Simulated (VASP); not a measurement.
# Mo in VASP: a series of runs, part 2 of 2

VASP 6.6.1. Earlier steps stand in the parts before.

**3. Relaxation of the atoms, PBE**

INCAR

```
  ALGO = Fast
  DIPOL = 0.5 0.5 0.500
  EDIFF = 1E-6
  EDIFFG = -0.02
  ENCUT = 520
  GGA = PE
  IBRION = 2
  IDIPOL = 3
  ISIF = 2
  ISMEAR = -1
  KPAR = 4
  LASPH = T
  LCHARG = F
  LDIPOL = T
  LREAL = F
  LWAVE = F
  NELM = 100
  NSW = 60
  PREC = Accurate
  SIGMA = 0.05
```

KPOINTS

```
k-points
0
Gamma
  10 10 1
```

POSCAR

```
Mo
1.0
    2.7210518187      0.0000000000      0.0000000000
   -0.9070172729      2.5654322573      0.0000000000
    0.0000000000      0.0000000000     23.8869180260
Mo
5
Selective dynamics
Direct
    0.5000000000      0.5000000000      0.3139793921  F F F
    0.0000000000      0.0000000000      0.4069896960  F F F
    0.5000000000      0.5000000000      0.5000000000  T T T
    0.0000000000      0.0000000000      0.5930103040  T T T
    0.5000000000      0.5000000000      0.6860206079  T T T
```

Potentials or basis: VASP PAW PBE potentials, release 64 (Mo_sv).

Run with:

```sh
cat potpaw_PBE.64/Mo_sv/POTCAR > POTCAR
mpirun -np 4 vasp_std > vasp.out
```

OUTCAR:

```text
EDIFF = 1E-6
   EDIFFG = -0.02
   ENCUT = 520
   GGA = PE
   IBRION = 2
   ISIF = 2
   ISMEAR = -1
   LASPH = T
   LREAL = F
   NELM = 100
   NSW = 60
   PREC = Accurate

 ion  position               nearest neighbor table
   1  0.500  0.500  0.314-   2 2.72   2 2.72   2 3.14   2 3.14
   2  0.000  0.000  0.407-   1 2.72   1 2.72   3 2.72   3 2.72   1 3.14   1 3.14   3 3.14   3 3.14

   3  0.500  0.500  0.500-   2 2.72   4 2.72   2 2.72   4 2.72   2 3.14   4 3.14   2 3.14   4 3.14

   4  0.000  0.000  0.593-   5 2.72   5 2.72   3 2.72   3 2.72   5 3.14   5 3.14   3 3.14   3 3.14

   5  0.500  0.500  0.686-   4 2.72   4 2.72   4 3.14   4 3.14

  LATTYP: Found a base centered orthorhombic cell.
 ALAT       =     3.1420000000
 B/A-ratio  =     1.4142135624
 C/A-ratio  =     7.6024564054

  Lattice vectors:

 A1 = (   2.7210518187,   0.0000000000,   0.0000000000)
 A2 = (  -0.9070172729,   2.5654322573,   0.0000000000)
 A3 = (   0.0000000000,   0.0000000000,  23.8869180260)

Analysis of symmetry for initial positions (statically):
=====================================================================
 Subroutine PRICEL returns:
 Original cell was already a primitive cell.

 Routine SETGRP: Setting up the symmetry group for a
 base centered orthorhombic supercell.

 Subroutine GETGRP returns: Found  8 space group operations
[... 308 lines left out ...]

 number of electron      69.9999986 magnetization

------------------------ aborting loop because EDIFF is reached ----------------------------------------
[... 73 lines left out ...]
--------------------------------------- Ionic step       14  -------------------------------------------

 number of electron      69.9999986 magnetization

 dipolmoment           0.000000      0.000000     -0.003707 electrons x Angstroem

 Free energy of the ion-electron system (eV)
  ---------------------------------------------------
  ext. energy  EPLUGINS =         0.00000000
  ---------------------------------------------------
  free energy    TOTEN  =       -52.21707949 eV

  energy without entropy =      -52.17719535  energy(sigma->0) =      -52.19713742

 E-fermi :   3.5780     XC(G=0):  -7.1535

 val. band max:        3.5576379881   @ k =  -0.3000   0.3000   0.0000
 cond. band min:       3.5888543363   @ k =  -0.2000   0.1000   0.0000
 fundamental gap:      0.0312163481
 Fermi energy:         3.5780462146

 k-point     1 :       0.0000    0.0000    0.0000
  band No.  band energies     occupation
      1     -57.7758      2.00000
      2     -57.7154      2.00000
      3     -57.6050      2.00000
      4     -57.4243      2.00000
      5     -57.4041      2.00000
      6     -32.3425      2.00000
[... 1069 lines left out ...]
     41       5.5105      0.00000
     42       5.9070      0.00000

 [... further k-points ...]

------------------------ aborting loop because EDIFF is reached ----------------------------------------

 vacuum level on the upper side and lower side of the slab       (xc-potential included)        -0.211        -0.097

  FORCE on cell =-STRESS in cart. coord.  units (eV):
  Direction    XX          YY          ZZ          XY          YZ          ZX
  --------------------------------------------------------------------------------------
  -------------------------------------------------------------------------------------
  Total       -1.8881553     -1.8736691     -1.0112450      0.0204865      0.0000000      0.0000000
  in kB      -18.1422357    -18.0030461     -9.7164920      0.1968438      0.0000000      0.0000000
  external PRESSURE =     -15.2872579 kB  Pullay stress =       0.0000000 kB
[... 20 lines left out ...]
  FREE ENERGIE OF THE ION-ELECTRON SYSTEM (eV)
  ---------------------------------------------------
  free  energy   TOTEN  =       -52.2170794870 eV

  energy  without entropy=      -52.1771953500  energy(sigma->0) =      -52.19713742

 reached required accuracy - stopping structural energy minimisation

 vacuum level on the upper side and lower side of the slab         7.966         8.085
```

CONTCAR:

```text
Mo
   1.00000000000000
     2.7210518186999999    0.0000000000000000    0.0000000000000000
    -0.9070172729000000    2.5654322572999999    0.0000000000000000
     0.0000000000000000    0.0000000000000000   23.8869180260000000
  Mo
     5
Selective dynamics
Direct
     0.5000000000000000    0.5000000000000000    0.3139793921000020   F   F   F
     0.0000000000000000    0.0000000000000000    0.4069896959999966   F   F   F
     0.5000000000000000    0.5000000000000000    0.5013741522703989   T   T   T
     0.0000000000000000    0.0000000000000000    0.5960521329315245   T   T   T
     0.5000000000000000    0.5000000000000000    0.6861302118291014   T   T   T

  0.00000000E+00  0.00000000E+00  0.00000000E+00
  0.00000000E+00  0.00000000E+00  0.00000000E+00
  0.00000000E+00  0.00000000E+00  0.00000000E+00
  0.00000000E+00  0.00000000E+00  0.00000000E+00
  0.00000000E+00  0.00000000E+00  0.00000000E+00
```

Run time: 16 min. Hardware: 4 MPI ranks of Oxide Virtual Turin-like, shared host; peak memory 0.34 GiB.

Results:

```
Free energy               : -52.2171 eV
Energy gained by relaxing : 4.7 meV/atom
Ionic steps               : 14
Band gap on the k mesh    : zero (bands 35 and 36 overlap by 2.16 eV)
```

The path:
| step | energy change (eV) | largest force on free atoms (eV/Å) | pressure (GPa) |
| --- | --- | --- | --- |
| 1 | 0.0000 | 0.6514 | -1.57 |
| 2 | -0.0182 | 0.1862 | -1.32 |
| 3 | -0.0196 | 0.2466 | -1.21 |
| 4 | -0.0218 | 0.0987 | -1.18 |
| 5 | -0.0222 | 0.0660 | -1.16 |
| 6 | -0.0222 | 0.0671 | -1.16 |
| 7 | -0.0225 | 0.0528 | -1.21 |
| 8 | -0.0231 | 0.0573 | -1.34 |
| 9 | -0.0232 | 0.0999 | -1.60 |
| 10 | -0.0234 | 0.0823 | -1.50 |
| 11 | -0.0236 | 0.0431 | -1.51 |
| 12 | -0.0237 | 0.0213 | -1.54 |
| 13 | -0.0237 | 0.0220 | -1.54 |
| 14 | -0.0237 | 0.0114 | -1.53 |

Final structure:
```cif
data_structure
_symmetry_space_group_name_H-M 'P 1'
_symmetry_Int_Tables_number 1
_cell_length_a 2.7211
_cell_length_b 2.7211
_cell_length_c 23.8869
_cell_angle_alpha 90.000
_cell_angle_beta 90.000
_cell_angle_gamma 109.471
_cell_volume 166.75
loop_
_atom_site_label
_atom_site_type_symbol
_atom_site_fract_x
_atom_site_fract_y
_atom_site_fract_z
_atom_site_occupancy
Mo1 Mo 0.50000 0.50000 0.31398 1
Mo2 Mo 0.00000 0.00000 0.40699 1
Mo3 Mo 0.50000 0.50000 0.50137 1
Mo4 Mo 0.00000 0.00000 0.59605 1
Mo5 Mo 0.50000 0.50000 0.68613 1
```

Levels at points of the mesh, in eV from the Fermi level:
```
           k point  band 32  band 33  band 34  band 35  band 36  band 37  band 38  band 39
(0.00, 0.00, 0.00)    -1.48    -1.36    -1.05    -0.93    -0.21     0.35     1.06     1.20
(0.50, 0.00, 0.00)    -0.75    -0.16     0.82     1.40     1.43     1.43     1.66     1.73
(0.50, 0.50, 0.00)    -0.49     0.47     0.60     0.74     1.30     1.50     1.76     2.51
```

Caveat: the highest band is partly filled, so the run has too few bands.

The gap in the log of VASP goes by the Fermi energy; the results here count the filled bands.